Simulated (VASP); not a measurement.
# K3Sr (Fm-3m) in VASP: single point with PBEsol

Aim: the single point of K3Sr with PBEsol.

Program: VASP 6.6.1. These are calculated values, not measurements. Logs are shortened: lines on timing, memory, paths and dates and some standing lists are left out, and cuts for length are marked.

### Step 1. The cell of the first run

Symmetry: Fm-3m, No. 225, cubic system. The conventional cell has a = 10.173 Å, b = 10.173 Å, c = 10.173 Å, α = 90.00°, β = 90.00°, γ = 90.00°. Within 5.8 Å of K (site symmetry -43m) lie 10 K at 4.41 to 5.09 Å and 4 Sr at 4.41 Å. Within 5.8 Å of K (site symmetry m-3m) lie 8 K at 4.41 Å and 6 Sr at 5.09 Å. Within 5.8 Å of Sr (site symmetry m-3m) lie 14 K at 4.41 to 5.09 Å.

### Step 2. Single point, PBEsol

INCAR

```
PREC     = Accurate       # precision mode
ENCUT    = 500            # plane-wave cutoff, eV
EDIFF    = 1E-6           # SCF threshold, eV
ISMEAR   = -1             # smearing method
SIGMA    = 0.05           # smearing width, eV
LREAL    = False          # projectors in reciprocal space
LASPH    = True           # aspherical terms in the spheres
NELM     = 120            # most SCF steps
ALGO     = Normal         # electronic algorithm
ISIF     = 2              # what is computed and relaxed
LWAVE    = False          # write WAVECAR
LCHARG   = True           # write CHGCAR
GGA      = PS             # functional
LELF     = True           # ELF
LVHAR    = True         
NBANDS   = 26             # bands
GGA_COMPAT= False
```

KPOINTS

```
regular mesh
0
Gamma
  4 4 4
```

POSCAR

```
K3Sr
1.0
    0.0000000000      5.0867219096      5.0867219096
    5.0867219096      0.0000000000      5.0867219096
    5.0867219096      5.0867219096      0.0000000000
K Sr
3 1
Direct
    0.2500000000      0.2500000000      0.2500000000
    0.7500000000      0.7500000000      0.7500000000
    0.5000000000      0.5000000000      0.5000000000
    0.0000000000      0.0000000000      0.0000000000
```

Potentials or basis: VASP PAW PBE potentials, release 64 (K_sv, Sr_sv).

The run is started by

```bash
$ cat potpaw_PBE.64/K_sv/POTCAR potpaw_PBE.64/Sr_sv/POTCAR > POTCAR
$ mpirun -np 1 vasp_std > vasp.out
```

OUTCAR:

```text
PREC = Accurate
   ENCUT = 500
   EDIFF = 1E-6
   ISMEAR = -1
   LREAL = False
   LASPH = True
   NELM = 120
   ISIF = 2
   GGA = PS

 ion  position               nearest neighbor table
   1  0.250  0.250  0.250-   4 4.41   4 4.41   4 4.41   4 4.41
   2  0.750  0.750  0.750-   4 4.41   4 4.41   4 4.41   4 4.41
   3  0.500  0.500  0.500-
   4  0.000  0.000  0.000-   2 4.41   2 4.41   2 4.41   1 4.41   2 4.41   1 4.41   1 4.41   1 4.41

  LATTYP: Found a face centered cubic cell.
 ALAT       =    10.1734438192

  Lattice vectors:

 A1 = (   0.0000000000,   5.0867219096,   5.0867219096)
 A2 = (   5.0867219096,   0.0000000000,   5.0867219096)
 A3 = (   5.0867219096,   5.0867219096,   0.0000000000)

Analysis of symmetry for initial positions (statically):
=====================================================================
 Subroutine PRICEL returns:
 Original cell was already a primitive cell.

 Routine SETGRP: Setting up the symmetry group for a
 face centered cubic supercell.

 Subroutine GETGRP returns: Found 48 space group operations
 (whereof 48 operations were pure point group operations)
 out of a pool of 48 trial point group operations.

The static configuration has the point symmetry O_h .

Analysis of symmetry for dynamics (positions and initial velocities):
=====================================================================
 Subroutine PRICEL returns:
 Original cell was already a primitive cell.

 Routine SETGRP: Setting up the symmetry group for a
 face centered cubic supercell.

 Subroutine GETGRP returns: Found 48 space group operations
 (whereof 48 operations were pure point group operations)
 out of a pool of 48 trial point group operations.

The dynamic configuration has the point symmetry O_h .

 Subroutine INISYM returns: Found 48 space group operations
 (whereof 48 operations are pure point group operations),
 and found     1 'primitive' translations

----------------------------------------------------------------------------------------

                                     Primitive cell

  volume of cell :     263.2352

  direct lattice vectors                    reciprocal lattice vectors
     0.000000000  5.086721910  5.086721910    -0.098295132  0.098295132  0.098295132
     5.086721910  0.000000000  5.086721910     0.098295132 -0.098295132  0.098295132
     5.086721910  5.086721910  0.000000000     0.098295132  0.098295132 -0.098295132

  length of vectors
     7.193711113  7.193711113  7.193711113     0.170252162  0.170252162  0.170252162

  position of ions in fractional coordinates (direct lattice)
     0.250000000  0.250000000  0.250000000
     0.750000000  0.750000000  0.750000000
     0.500000000  0.500000000  0.500000000
     0.000000000  0.000000000  0.000000000

  ion indices of the primitive-cell ions
   primitive index   ion index
                 1           1
                 2           2
                 3           3
                 4           4

----------------------------------------------------------------------------------------

 KPOINTS: regular mesh

Automatic generation of k-mesh.
 Grid dimensions read from file:
 generate k-points for:    4    4    4

 Generating k-lattice:

  Cartesian coordinates                     Fractional coordinates (reciprocal lattice)
    -0.024573783  0.024573783  0.024573783     0.250000000  0.000000000  0.000000000
     0.024573783 -0.024573783  0.024573783     0.000000000  0.250000000  0.000000000
     0.024573783  0.024573783 -0.024573783     0.000000000  0.000000000  0.250000000

  Length of vectors
     0.042563041  0.042563041  0.042563041

  Shift w.r.t. Gamma in fractional coordinates (k-lattice)
     0.000000000  0.000000000  0.000000000

 Subroutine IBZKPT returns following result:
 ===========================================

 Found      8 irreducible k-points:

 Following reciprocal coordinates:
            Coordinates               Weight
  0.000000  0.000000  0.000000      1.000000
  0.250000  0.000000  0.000000      8.000000
  0.500000  0.000000  0.000000      4.000000
  0.250000  0.250000  0.000000      6.000000
  0.500000  0.250000  0.000000     24.000000
 -0.250000  0.250000  0.000000     12.000000
  0.500000  0.500000  0.000000      3.000000
 -0.250000  0.500000  0.250000      6.000000
   k-points           NKPTS =      8   k-points in BZ     NKDIM =      8   number of bands    NBANDS=     26
   number of dos      NEDOS =    301   number of ions     NIONS =      4
   total plane-waves  NPLWV = 157464
   dimension x,y,z NGX =    54 NGY =   54 NGZ =   54
   dimension x,y,z NGXF=   108 NGYF=  108 NGZF=  108
   ions per type =               3   1
   NGX,Y,Z   is equivalent  to a cutoff of  12.48, 12.48, 12.48 a.u.
   NGXF,Y,Z  is equivalent  to a cutoff of  24.96, 24.96, 24.96 a.u.
 SYSTEM =  unknown system
   PREC   = accura    normal or accurate (medium, high low for compatibility)
   ISTART =      0    job   : 0-new  1-cont  2-samecut
   ICHARG =      2    charge: 1-file 2-atom 10-const
   ISPIN  =      1    spin polarized calculation?
   LNONCOLLINEAR =      F non collinear calculations
   LSORBIT =      F    spin-orbit coupling
   LASPH  =      T    aspherical Exc in radial PAW
   ENCUT  =  500.0 eV  36.75 Ry    6.06 a.u.  13.12 13.12 13.12*2*pi/ulx,y,z
   NELM   =    120;   NELMIN=  2; NELMDL= -5     # of ELM steps
   EDIFF  = 0.1E-05   stopping-criterion for ELM
   LREAL  =      F    real-space projection
   EDIFFG = 0.1E-04   stopping-criterion for IOM
   NSW    =      0    number of steps for IOM
   IBRION =     -1    ionic relax: 0-MD 1-quasi-New 2-CG
   NFREE  =      0    steps in history (QN), initial steepest desc. (CG)
   ISIF   =      2    stress and relaxation
   ISYM   =      2    0-nonsym 1-usesym 2-fastsym
   POTIM  = 0.5000    time-step for ionic-motion
   TEBEG  =    0.0;   TEEND  =   0.0 temperature during run
   PSTRESS=    0.0 pullay stress
   NELECT =      37.0000    total number of electrons
   NUPDOWN=      -1.0000    fix difference up-down
   EMIN   =  10.00;   EMAX   =-10.00  energy-range for DOS
   EFERMI =   0.00;   METHOD = LEGACY
   ISMEAR =    -1;   SIGMA  =   0.05  broadening in eV -4-tet -1-fermi 0-gaus
   EFERMI_NEDOS =   21; number of points for ismear=-14 and -15
   IALGO  =     38    algorithm
   IMIX   =      4    mixing-type and parameters
     AMIX     =   0.40;   BMIX     =  1.00
     AMIX_MAG =   1.60;   BMIX_MAG =  1.00
  volume/ion in A,a.u.               =      65.81       444.10
  Fermi-wavevector in a.u.,A,eV,Ry     =   0.851192  1.608519  9.857794  0.724527
  Thomas-Fermi vector in A             =   1.967286
   LORBIT       =      0    0 simple, 1 ext, 2 COOP (PROOUT), +10 PAW based schemes
   GGA     = PS    functional components
   LHFCALC =     F    Hartree Fock is set to
   AEXX    =    0.0000 exact exchange contribution
   IVDW    =     0    specifies the selected vdW correction
   LEPSILON=     F    determine dielectric tensor
   LRPA    =     F    only Hartree local field effects (RPA)
 non-spin polarized calculation
  energy-cutoff  :      500.00
  volume of cell :      263.24
 maximum number of plane-waves:      6735
 NGX is ok and might be reduce to    54
   NGX = 27   NGY = 27   NGZ = 27

 number of electron      37.0000004 magnetization

 Free energy of the ion-electron system (eV)
  ---------------------------------------------------
  ext. energy  EPLUGINS =         0.00000000
  ---------------------------------------------------
  free energy    TOTEN  =        -4.79374401 eV

  energy without entropy =       -4.75510826  energy(sigma->0) =       -4.77442614

 E-fermi :   0.1964     XC(G=0):  -6.2331

 val. band max:        0.1761262338   @ k =   0.2500   0.0000   0.0000
 cond. band min:       0.2144100234   @ k =   0.5000   0.5000   0.0000
 fundamental gap:      0.0382837897
 Fermi energy:         0.1963925422

 k-point     1 :       0.0000    0.0000    0.0000
  band No.  band energies     occupation
      1     -37.3002      2.00000
      2     -31.4749      2.00000
      3     -31.3764      2.00000
      4     -31.3754      2.00000
      5     -19.2554      2.00000
      6     -19.2554      2.00000
[... 18 lines left out ...]
     25       1.5136      0.00000
     26       2.9620      0.00000

 k-point     2 :       0.2500    0.0000    0.0000
  band No.  band energies     occupation
      1     -37.3002      2.00000
      2     -31.4748      2.00000
      3     -31.3763      2.00000
      4     -31.3756      2.00000
      5     -19.2554      2.00000
      6     -19.2554      2.00000
[... 18 lines left out ...]
     25       1.6500      0.00000
     26       2.9151      0.00000

 k-point     3 :       0.5000    0.0000    0.0000
  band No.  band energies     occupation
      1     -37.3002      2.00000
      2     -31.4747      2.00000
      3     -31.3760      2.00000
      4     -31.3759      2.00000
      5     -19.2555      2.00000
      6     -19.2554      2.00000
[... 18 lines left out ...]
     25       1.7858      0.00000
     26       2.2757      0.00000

 k-point     4 :       0.2500    0.2500    0.0000
  band No.  band energies     occupation
      1     -37.3002      2.00000
      2     -31.4748      2.00000
      3     -31.3763      2.00000
      4     -31.3756      2.00000
      5     -19.2555      2.00000
      6     -19.2555      2.00000
[... 18 lines left out ...]
     25       1.7985      0.00000
     26       3.3136      0.00000

 k-point     5 :       0.5000    0.2500    0.0000
  band No.  band energies     occupation
      1     -37.3002      2.00000
      2     -31.4747      2.00000
      3     -31.3761      2.00000
      4     -31.3758      2.00000
      5     -19.2555      2.00000
      6     -19.2555      2.00000
[... 18 lines left out ...]
     25       1.8656      0.00000
     26       2.9545      0.00000

 k-point     6 :      -0.2500    0.2500    0.0000
  band No.  band energies     occupation
      1     -37.3002      2.00000
      2     -31.4747      2.00000
      3     -31.3762      2.00000
      4     -31.3758      2.00000
      5     -19.2555      2.00000
      6     -19.2555      2.00000
[... 18 lines left out ...]
     25       1.8454      0.00000
     26       2.8014      0.00000

 k-point     7 :       0.5000    0.5000    0.0000
  band No.  band energies     occupation
      1     -37.3002      2.00000
      2     -31.4747      2.00000
      3     -31.3762      2.00000
      4     -31.3758      2.00000
      5     -19.2555      2.00000
      6     -19.2555      2.00000
[... 18 lines left out ...]
     25       1.9074      0.00000
     26       3.2069      0.00000

 k-point     8 :      -0.2500    0.5000    0.2500
  band No.  band energies     occupation
      1     -37.3002      2.00000
      2     -31.4747      2.00000
      3     -31.3760      2.00000
      4     -31.3760      2.00000
      5     -19.2555      2.00000
      6     -19.2555      2.00000
[... 18 lines left out ...]
     25       1.9104      0.00000
     26       3.1524      0.00000

------------------------ aborting loop because EDIFF is reached ----------------------------------------

  FORCE on cell =-STRESS in cart. coord.  units (eV):
  Direction    XX          YY          ZZ          XY          YZ          ZX
  --------------------------------------------------------------------------------------
  -------------------------------------------------------------------------------------
  Total        0.0077256      0.0077256      0.0077256      0.0000000      0.0000000      0.0000000
  in kB        0.0470215      0.0470215      0.0470215      0.0000000      0.0000000      0.0000000
  external PRESSURE =       0.0470215 kB  Pullay stress =       0.0000000 kB

 VOLUME and BASIS-vectors are now :
 -----------------------------------------------------------------------------
  energy-cutoff  :      500.00
  volume of cell :      263.24
      direct lattice vectors                 reciprocal lattice vectors
     0.000000000  5.086721910  5.086721910    -0.098295132  0.098295132  0.098295132
     5.086721910  0.000000000  5.086721910     0.098295132 -0.098295132  0.098295132
     5.086721910  5.086721910  0.000000000     0.098295132  0.098295132 -0.098295132

 POSITION                                       TOTAL-FORCE (eV/Angst)
 -----------------------------------------------------------------------------------
      2.54336      2.54336      2.54336        -0.000000     -0.000000      0.000000
      7.63008      7.63008      7.63008         0.000000      0.000000     -0.000000
      5.08672      5.08672      5.08672        -0.000000     -0.000000     -0.000000
      0.00000      0.00000      0.00000        -0.000000     -0.000000     -0.000000
 -----------------------------------------------------------------------------------
    total drift:                                0.000000      0.000000      0.000000

  FREE ENERGIE OF THE ION-ELECTRON SYSTEM (eV)
  ---------------------------------------------------
  free  energy   TOTEN  =        -4.7937440149 eV

  energy  without entropy=       -4.7551082576  energy(sigma->0) =       -4.77442614
```

Wall time 1.9 min (1 thread of Intel Xeon 8481C, shared host); peak memory 0.39 GiB.

What came out:

| Quantity | Value |
| --- | --- |
| Free energy | -4.7937 eV |
| Pressure | 0.0 GPa |
| Band gap on the k mesh | zero (an odd number of electrons rules out a gap without spin polarisation) |

Caveat: the PAW data sets were made with another functional, which shifts forces and pressure a little.

The gap in the log of VASP goes by the Fermi energy; the results here count the filled bands.